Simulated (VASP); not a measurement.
CsO under changes of volume

One of the cells (28.776 Å³/atom); the others are scaled copies at fixed shape and fractional positions:

```xyz
4
Lattice="2.0510 -6.2645 0.0000 2.0510 6.2645 0.0000 0.0000 0.0000 4.4792" Properties=species:S:1:pos:R:3 pbc="T T T"
Cs    2.0510    1.5669    1.1198
Cs    2.0510   -1.5669    3.3594
O     2.0510    4.8008    1.1198
O     2.0510   -4.8008    3.3594
```

The cell comes from a database or a generator and needn't be the stable form of this composition.

* Program: VASP 6.6.1
* Functional: PBE
* Potentials or basis: VASP PAW PBE potentials, release 64 (Cs_sv, O)
* Cutoff: 520 eV
* k mesh: 7 × 7 × 6
* Occupations: fermi-dirac, width 0.05 eV
* Spin: no spin polarisation

| volume (Å³/atom) | energy over the lowest point (meV/atom) | pressure (GPa) | largest force (eV/Å) |
| --- | --- | --- | --- |
| 26.519 | 0.00 | -0.2 | 0.063 |
| 27.083 | ? | ? | ? |
| 27.647 | 4.11 | -0.8 | 0.062 |
| 28.776 | 12.29 | -1.3 | 0.058 |
| 29.340 | 17.62 | -1.5 | 0.057 |
| 29.904 | 23.63 | -1.7 | 0.055 |

**Question.** What does the run at 27.083 Å³/atom give?

**Answer.** Energy over the lowest point 1.48 meV/atom; pressure -0.5 GPa; largest force 0.063 eV/Å.

Worked out: A Birch-Murnaghan fit of order 3 (a polynomial in V^(-2/3)) to the other rows has its minimum at 26.16 Å³/atom, just outside them, with B0 = V·E''(V) = 18.5 GPa and B' = 4.8 at fixed shape and positions, which overstates the stiffness. It gives 1.48 meV/atom at 27.083 Å³/atom, against the run's 1.48, and -dE/dV = -0.6 GPa, against -0.5.

Energies are extrapolated to zero smearing.

Time and hardware: 6 timed runs behind this (PBE equation of state; inputs of 4 atoms) needed 2.8 to 4.3 min of wall time each (median 3.7 min), on one MPI rank of Intel Xeon Platinum 8488C (Sapphire Rapids). Launch command: `mpirun -np 1 vasp_std > vasp.out`. The hosts were shared with other jobs.
